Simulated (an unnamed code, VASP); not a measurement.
# CdSe: VASP beside the unnamed code

Aim: how closely do two programs agree when they are given the same cell, functional and k mesh?

Program: the unnamed code. Level of theory: plane waves, with VASP 6.6.1 beside it; band structure at r2SCAN0. Results are calculated unless marked as measured.

### 1. Set-up

Symmetry: F-43m, No. 216, cubic system. Conventional cell: a = 6.141 Å, b = 6.141 Å, c = 6.141 Å, α = 90.00°, β = 90.00°, γ = 90.00°. Nearest to Cd lie 4 Se at 2.66 Å. Nearest to Se lie 4 Cd at 2.66 Å. Farther neighbours and most contacts between anions are not listed.

### 2. The unnamed code: band structure, r2SCAN0

The unnamed code runs on its default PAW (the set named soft_2) files.

The same path points are solved in both programs, so levels can be compared one by one.

input.yaml reads:

```yaml
crystal:
  lattice:
    - [0.0, 3.0702711986, 3.0702711986]
    - [3.0702711986, 0.0, 3.0702711986]
    - [3.0702711986, 3.0702711986, 0.0]
  atoms:
    - { symbol: Cd, position: [0.0, 0.0, 0.0] }
    - { symbol: Se, position: [0.75, 0.75, 0.75] }
hamiltonian:
  xc: r2scan0
  pseudopotentials: { kind: paw }
kpoints:
  mp_grid: { grid: [4, 4, 4] }
  band_path:
    path:
      - [0.0, 0.0, 0.0]
      - [0.5, 0.0, 0.5]
      - [0.5, 0.2, 0.7]
      - [0.4, 0.35, 0.75]
      - [0.15, 0.15, 0.3]
      - [0.2, 0.2, 0.2]
      - [0.55, 0.4, 0.55]
      - [0.6, 0.25, 0.65]
      - [0.5, 0.25, 0.75]
      - [0.5, 0.5, 0.5]
      - [0.375, 0.375, 0.75]
      - [0.5, 0.0, 0.5]
    npoints: 1
scf:
  occupations: { method: gaussian, width: 0.02 }
  n_extra_bands: 7
output:
  forces: true
  stress: true
  eigenvalues: true
  write_density: true
  write_potential: true
  elf: true
  volumetric_format: npy
```

On the command line:

```sh
$ dft run input.yaml --threads 4 --pin off --max-ram 9216MiB --backend cpu --events-out ev --progress --plain --runs-dir out
```

Numbers of over 12 decimals in the logs are rounded to 6 here.

What it wrote:

```text
Warning: output.stress: scf.convergence.dr2_threshold = 1e-7 eV (the SCF's general default) is looser than the 2e-10 eV advised for a printed stress (1e-10 eV for each atom of the cell: 2). What an SCF threshold leaves in a stress goes as its square root, and in the free energy as the threshold itself, and one threshold admits the most on a small cell: [figures from the program's tests cut] Set scf.convergence.dr2_threshold to 2e-10 eV or tighter. The threshold is an SCF's pass mark: one that does not reach it within its budget of iterations ends unconverged, or closes short of it on a stop that the run arms, and scf.convergence.dr2_threshold's page says what that costs each kind of run
Warning: output.stress: scf.exx.energy_threshold = 1e-6 eV is looser than the 2e-8 eV advised for a stress under a hybrid functional (1e-8 eV for each atom of the cell: 2). Every SCF of the exchange loop can meet its threshold on dr2 while the loop round them stops early: no threshold on dr2 bounds what that leaves in the stress. Set scf.exx.energy_threshold to 2e-8 eV or tighter. The threshold is the loop's pass mark: a loop that does not reach it within its budget of cycles ends unconverged, and scf.exx.energy_threshold's page has the law
scf.n_extra_bands = 7 over 18 filled bands (N_el = 36.0): the run solves 25 bands
Engine: dft, aarch64-unknown-linux-gnu
Pseudopotentials: kind: paw
Pseudopotential: Cd, paw, valence charge 20, recommended cutoff 500 eV (meta_gga), Cd.paw
Pseudopotential: Se, paw, valence charge 16, recommended cutoff 500 eV (meta_gga), Se.paw
Functional definition: r2SCAN0
  parameter a = 0.25
  parameter k0 = 0.174
  parameter k1 = 0.065
  parameter a1 = 4.9479
  exchange = (1 - a)*r2scan_x(k0 = k0, k1 = k1, a1 = a1) + a*exact_x
  correlation = r2scan_c
Crystal: 2 atoms, lattice volume = 57.884 Å³
Basis set: ecut = 500 eV, 1459 PW (Γ), exchange–correlation on 128×128×128 points (64 copies of the dense FFT grid, shifted against one another)
Bands: 25, of which v1, the nominal top of the filled ones, is band 18 counted from 1 (17 counted from 0)
Symmetry: 24 space group operations
Space group: F-43m (ITA 216), of the structure as read, at distance tolerance 3.9e-5 Å
k-points: 8 of 64 (time reversal used)
Non-local potential: Cd, projectors of the file, l = 0: 3, l = 1: 2, l = 2: 2, l = 3: 1
Non-local potential: Se, projectors of the file, l = 0: 2, l = 1: 2, l = 2: 3, l = 3: 1
PAW form: soft (Blöchl's): semilocal exchange-correlation on the pseudo side does not see the compensation charge
PAW frozen core: Cd, regenerated for the run's functional, and the local potential with it (the file was generated under x = pbe(κ = 0.804, μ = 0.219515), c = pbe(β = 0.066725))
PAW frozen core: Se, regenerated for the run's functional, and the local potential with it (the file was generated under x = pbe(κ = 0.804, μ = 0.219515), c = pbe(β = 0.066725))
PAW one-centre angular grid: Cd, 590 points (default); XC on 160 Gauss nodes
PAW one-centre angular grid: Se, 590 points (default); XC on 160 Gauss nodes
Initial density: superposition of atomic densities (neutral atoms: chi_scale 0, normalization atom), corrected by the library's trained network
Initial wavefunctions: pseudopotential atomic-orbital guess
Functional: x = r2scan, c = r2scan; τ floored in thin density (d = 2e-4 eV/Å³), warm-up for x = 0.75 r2scan + 0.25 exact, c = r2scan; τ floored in thin density (d = 2e-4 eV/Å³)
SCF iter   1: F=—  HF=-13747.787978 eV  |F-HF|=—  |Δ(HF+E_count)|=         —  Δρ=5.43e-3  dr2=1.19e-2  dr2_τ=1.61e-2  ethr=1.77e-3  ⟨swp⟩=11.9  Hψ=895  notcnv=0
preconditioner: auto → none  [insulator: Δε(μ)=1.037 eV  Ē_g=15.119 eV  σ=0.020 eV  W_gap=1.00  n_scr=14 (ndim 8)  ℏωp=20.7 eV  f_vac=0.216  D(μ)=0.00/eV (n_scr^D=0)]
SCF iter   2: F=—  HF=-13747.795380 eV  |F-HF|=—  |Δ(HF+E_count)|=   7.40e-3  Δρ=2.58e-3  dr2=1.54e-3  dr2_τ=4.57e-4  ethr=3.30e-5  ⟨swp⟩=5.6  Hψ=536  notcnv=0  defer=4
SCF iter   3: F=—  HF=-13747.796270 eV  |F-HF|=—  |Δ(HF+E_count)|=   8.90e-4  Δρ=9.45e-4  dr2=2.70e-4  dr2_τ=3.83e-5  ethr=4.27e-6  ⟨swp⟩=2.8  Hψ=405  notcnv=0  defer=2
iter 4 solved again at ethr=4.88e-8 eV; its pass at ethr=7.51e-7 eV (dr2=1.76e-5 eV) is discarded
SCF iter   4: F=-13747.796386 eV  HF=-13747.796400 eV  |F-HF|=1.38e-5  |Δ(HF+E_count)|=   1.30e-4  Δρ=1.96e-4  dr2=1.75e-5  dr2_τ=7.70e-7  ethr=4.88e-8  ⟨swp⟩=2.5  Hψ=861  notcnv=0  defer=2
SCF 1 stopped early in 4 iterations: F = -13747.796386 eV  dr2 = 1.75e-5
  greatest PAW one-centre occupation: 1.002 electrons in one spin orbital (limit 2), on the Cd atom at site 0 (counted from 0), in its partial waves of l = 1
Initial density: handed on by an earlier stage of this run
Initial wavefunctions: those handed on with the density
Functional: x = 0.75 r2scan + 0.25 exact, c = r2scan; τ floored in thin density (d = 2e-4 eV/Å³)
Frozen-core exchange: fock
SCF iter   1: F=—  HF=-13746.931686 eV  |F-HF|=—  |Δ(HF+E_count)|=         —  Δρ=3.55e-3  dr2=4.90e-3  dr2_τ=8.05e-4  ethr=4.85e-7  ⟨swp⟩=7.6  Hψ=950  notcnv=0
preconditioner: auto → none  [insulator: Δε(μ)=2.357 eV  Ē_g=17.587 eV  σ=0.020 eV  W_gap=1.00  n_scr=14 (ndim 8)  ℏωp=20.7 eV  f_vac=0.216  D(μ)=0.00/eV (n_scr^D=0)]
SCF iter   2: F=—  HF=-13746.929529 eV  |F-HF|=—  |Δ(HF+E_count)|=   2.16e-3  Δρ=9.51e-4  dr2=8.30e-4  dr2_τ=7.31e-6  ethr=4.85e-7  ⟨swp⟩=4.0  Hψ=658  notcnv=0
SCF iter   3: F=—  HF=-13746.934754 eV  |F-HF|=—  |Δ(HF+E_count)|=   5.22e-3  Δρ=6.58e-4  dr2=1.64e-4  dr2_τ=3.15e-6  ethr=4.85e-7  ⟨swp⟩=4.2  Hψ=620  notcnv=0
SCF iter   4: F=—  HF=-13746.934743 eV  |F-HF|=—  |Δ(HF+E_count)|=   1.02e-5  Δρ=1.64e-4  dr2=2.86e-5  dr2_τ=3.89e-7  ethr=4.11e-7  ⟨swp⟩=3.0  Hψ=394  notcnv=0
SCF iter   5: F=—  HF=-13746.934874 eV  |F-HF|=—  |Δ(HF+E_count)|=   1.31e-4  Δρ=1.37e-4  dr2=9.90e-6  dr2_τ=4.98e-8  ethr=1.71e-8  ⟨swp⟩=4.4  Hψ=522  notcnv=0  defer=2
SCF iter   6: F=-13746.934872 eV  HF=-13746.934872 eV  |F-HF|=2.42e-7  |Δ(HF+E_count)|=   2.29e-6  Δρ=2.69e-5  dr2=1.66e-6  dr2_τ=1.06e-8  ethr=1.71e-8  ⟨swp⟩=3.0  Hψ=442  notcnv=0
SCF 2 stopped early in 6 iterations: F = -13746.934872 eV  dr2 = 1.66e-6
hybrid outer 1: dexx = +6.076e-3 eV, tail = 2.72e-5 eV
Frozen-core exchange: fock
SCF iter   1: F=—  HF=-13746.935039 eV  |F-HF|=—  |Δ(HF+E_count)|=         —  Δρ=4.05e-5  dr2=3.43e-7  dr2_τ=2.70e-7  ethr=3.77e-7  ⟨swp⟩=5.8  Hψ=478  notcnv=0
preconditioner: auto → none  [insulator: Δε(μ)=2.421 eV  Ē_g=17.549 eV  σ=0.020 eV  W_gap=1.00  n_scr=14 (ndim 8)  ℏωp=20.7 eV  f_vac=0.216  D(μ)=0.00/eV (n_scr^D=0)]
SCF iter   2: F=—  HF=-13746.935039 eV  |F-HF|=—  |Δ(HF+E_count)|=   3.07e-7  Δρ=1.10e-5  dr2=8.85e-8  dr2_τ=8.66e-9  ethr=7.81e-10  ⟨swp⟩=4.0  Hψ=596  notcnv=0
SCF iter   3: F=—  HF=-13746.935039 eV  |F-HF|=—  |Δ(HF+E_count)|=   3.17e-7  Δρ=4.13e-6  dr2=2.20e-8  dr2_τ=1.39e-9  ethr=6.72e-11  ⟨swp⟩=3.8  Hψ=538  notcnv=0  defer=3
SCF iter   4: F=-13746.935039 eV  HF=-13746.935039 eV  |F-HF|=8.28e-10  |Δ(HF+E_count)|=   7.31e-9  Δρ=1.40e-6  dr2=2.16e-9  dr2_τ=7.69e-11  ethr=4.43e-11  ⟨swp⟩=3.2  Hψ=429  notcnv=0  defer=2
SCF 3 converged in 4 iterations: F = -13746.935039 eV  dr2 = 2.16e-9
  Residual-converged pass: ⟨swp⟩=2.5  Hψ=346  notcnv=0  max |occ|·‖R‖ = 2.3e-6 eV (tolerance 2.4e-6 eV)  dr2=2.15e-9  dr2_τ=7.76e-11  dr2_onsite=5.26e-10  max |Δocc| = 0.0e0
hybrid outer 2: dexx = +4.544e-7 eV, tail = 2.76e-8 eV, Δε = 2.28e-3 eV (about 9.91e-5 eV left of the loop's levels)
NSCF: frozen V_eff on 12 k-points
hybrid SCF converged: 2 outer / 10 inner (+4 warm-up), last move |dexx| = 4.54e-7 eV, tail = 2.76e-8 eV
Stability not checked: this state was not tested for a lower state beside it, because the functional holds exact exchange (a hybrid, or Hartree-Fock), whose exchange loop this test does not read (fock_operator; see scf.lower_state_search)
Free energy (F): -13746.935040 eV
Frozen-core exchange: fock
Harris-Foulkes:  -13746.935040 eV  (|F-HF|=8.28e-10)
Internal energy: -13746.935040 eV  (E = F + TS)
E sigma→0 (E₀):  -13746.935040 eV
Fermi energy:    7.167754 eV
--- Per-component energies (eV) ---
  E_band       = -1048.286254
  E_kinetic    = 624.765250
  E_local      = -6448.501118  (includes V_loc(G=0)·N_el)
  E_nonlocal   = -561.212654
  E_hartree    = 3066.242897
  E_xc         = -206.268476
  E_vxc        = -267.637226  (∫ρ·V_xc dr)
  E_exx        = -171.725355  (= α·E_x^exact, valence–valence)
  E_paw        = -5918.725843  (= ΣΔE_a)
  E_vpaw       = -199.931488  (= ΣTr[D̂ρ^β])
  E_aug_tail   = -0.000203  (compensation charges beyond the density's cutoff)
  E_vtau       = 15.194674  (kinetic-family band-sum trace: ∫τ·v_τ [+ j·A + Jᵃ·Aᵃ] dr)
  E_ewald      = -4128.286353
  E_core_change = -3.223185  (= ΣΔE_core)
  E_smearing   = -0.000000  (= −TS)
  E_closure    = -0.000000  (closes the sum)
  Σ components = -13746.935040   (vs F -13746.935040, Δ=-1.82e-12)
--- Forces (eV/Å), atoms counted from 1 ---
  atom   1  Cd    -0.00000000     0.00000000    -0.00000000
  atom   2  Se     0.00000000    -0.00000000     0.00000000
  max |Σ_I F_I| component: 6.01e-17 eV/Å
--- Stress (GPa, compression-positive) ---
       -0.659424      -0.000000      -0.000000
        0.000000      -0.659424       0.000000
       -0.000000       0.000000      -0.659424
  P = ⅓ Tr σ = -0.6594 GPa (-6.594 kbar)
--- Band table (eV; the first three rows and the last of 8) ---
  k-point 0: bands = [... 14 lower, -3.0694, 5.9572, 5.9572, 5.9572, 8.3782, 13.9910, 13.9910, 13.9910, ... 3 higher]
  k-point 1: bands = [... 14 lower, -3.0679, 3.2332, 5.5472, 5.5472, 10.1231, 13.8755, 14.5159, 14.5159, ... 3 higher]
  k-point 2: bands = [... 14 lower, -2.7433, 1.3723, 5.1842, 5.1842, 10.2658, 14.4307, 14.4307, 15.2725, ... 3 higher]
  k-point 7: bands = [... 14 lower, -2.5436, 1.8513, 3.5902, 3.6998, 12.8987, 13.1071, 14.5407, 15.4448, ... 3 higher]
```

It took 26 s on 4 threads of Arm Neoverse V2, shared host; peak memory 1 GiB.

### 3. VASP: band structure, r2SCAN0

The same cell, functional, mesh and smearing now go to VASP, with its own data sets and cutoff.

Lines of VASP's logs that name or quote its potential files are left out.

INCAR reads:

```
SYSTEM = CdSe
PREC = Accurate
ENCUT = 400
EDIFF = 1E-06
NELM = 100
ISMEAR = 0
SIGMA = 0.02
LREAL = .FALSE.
ALGO = Normal
LHFCALC = .TRUE.
AEXX = 0.25
METAGGA = R2SCAN
LASPH = .TRUE.
NBANDS = 15
PRECFOCK = Fast
HFRCUT = -1
LORBIT = 11
LWAVE = .FALSE.
LCHARG = .FALSE.
KPAR = 4
```

POSCAR reads:

```
CdSe
1.0
    0.0000000000      3.0702711986      3.0702711986
    3.0702711986      0.0000000000      3.0702711986
    3.0702711986      3.0702711986      0.0000000000
Cd Se
1 1
Direct
    0.0000000000      0.0000000000      0.0000000000
    0.7500000000      0.7500000000      0.7500000000
```

KPOINTS reads:

```
Automatic mesh
0
Gamma
4 4 4
0 0 0
```

KPOINTS_OPT reads:

```
Line mode
6
Line-mode
Reciprocal
  0.00000000   0.00000000   0.00000000 GAMMA
  0.50000000   0.00000000   0.50000000 X

  0.50000000   0.00000000   0.50000000 X
  0.50000000   0.25000000   0.75000000 W

  0.50000000   0.25000000   0.75000000 W
  0.37500000   0.37500000   0.75000000 K

  0.37500000   0.37500000   0.75000000 K
  0.00000000   0.00000000   0.00000000 GAMMA

  0.00000000   0.00000000   0.00000000 GAMMA
  0.50000000   0.50000000   0.50000000 L

  0.50000000   0.50000000   0.50000000 L
  0.62500000   0.25000000   0.62500000 U

  0.62500000   0.25000000   0.62500000 U
  0.50000000   0.25000000   0.75000000 W

  0.50000000   0.25000000   0.75000000 W
  0.50000000   0.50000000   0.50000000 L

  0.50000000   0.50000000   0.50000000 L
  0.37500000   0.37500000   0.75000000 K

  0.62500000   0.25000000   0.62500000 U
  0.50000000   0.00000000   0.50000000 X
```

The projector-augmented-wave data sets are Cd and Se (PBE family, release 64).

On the command line:

```sh
$ mpirun -np 4 vasp_std
```

What it wrote:

```text
[banner, memory and clock lines left out]
running    4 mpi-ranks, on    1 nodes
 distrk:  each k-point on    1 cores,    4 groups
 distr:  one band on    1 cores,    1 groups

 POSCAR found type information on POSCAR CdSe
 POSCAR found :  2 types and       2 ions
|                                                                             |
|               ----> ADVICE to this user running VASP <----                  |
|                                                                             |
|     You enforced a specific xc type in the INCAR file but a different       |
|     [... a line on the potential file left out ...]
|     I HOPE YOU KNOW WHAT YOU ARE DOING!                                     |
|                                                                             |

 LDA part: xc-table for (None), standard interpolation
 found WAVECAR, reading the header
 POSCAR, INCAR and KPOINTS ok, starting setup
 FFT: planning ... GRIDC
 FFT: planning ... GRID_SOFT
 FFT: planning ... GRID
 HFRCUT set to (new)   9.598806
 reading WAVECAR
 the WAVECAR file was read successfully
 initial charge from wavefunction
 entering main loop
       N       E                     dE             d eps       ncg     rms          rms(c)
DAV:   1    -0.303767497900E+02   -0.30377E+02   -0.75524E-01   240   0.850E+00    0.269E+00
DAV:   2    -0.303897748006E+02   -0.13025E-01   -0.58297E-02   268   0.277E+00    0.165E+00
DAV:   3    -0.303882368574E+02    0.15379E-02   -0.59947E-03   275   0.913E-01    0.976E-01
DAV:   4    -0.303879170875E+02    0.31977E-03   -0.11682E-03   261   0.347E-01    0.578E-01
DAV:   5    -0.303878977154E+02    0.19372E-04   -0.29726E-04   268   0.150E-01    0.341E-01
DAV:   6    -0.303879029463E+02   -0.52309E-05   -0.53800E-05   275   0.657E-02    0.200E-01
DAV:   7    -0.303879020034E+02    0.94289E-06   -0.97566E-06   268   0.312E-02
   1 F= -.30387902E+02 E0= -.30387902E+02  d E =-.516854E-12
 Start KPOINTS_OPT (optional k-point list driver)
k-point batch [1-8\60]
       N       E                     dE             ncg
DAV:   1    -0.393640219582E+02   -0.28305E+04      240
DAV:   2    -0.103365816138E+04   -0.99429E+03      268
DAV:   3    -0.108262766466E+04   -0.48970E+02      282
DAV:   4    -0.108314793079E+04   -0.52027E+00      324
DAV:   5    -0.108315029049E+04   -0.23597E-02      296
DAV:   6    -0.108315030769E+04   -0.17198E-04      296
DAV:   7    -0.108315030790E+04   -0.21057E-06      232
[...]
k-point batch [57-60\60]
       N       E                     dE             ncg
DAV:   1     0.205760945471E+04   -0.20539E+04      120
DAV:   2     0.156806135381E+04   -0.48955E+03      141
DAV:   3     0.154441943822E+04   -0.23642E+02      141
DAV:   4     0.154418946813E+04   -0.22997E+00      162
DAV:   5     0.154418829053E+04   -0.11776E-02      155
DAV:   6     0.154418828311E+04   -0.74202E-05      148
DAV:   7     0.154418828303E+04   -0.80154E-07      116
```

[end of part 1 of 2]

[Lines on the potential files, build, host, timing and source positions are cut from VASP's logs without a mark.]

[Logs are printed without paths, hosts, clocks, repeated set-up lines and the standing remarks that a program may print on its own settings, such as how far it seeks lower states.]

[Hosts, paths, dates, database ids (printed as entryN), source tags and the programs' standing remarks are cut or masked in the printed files.]
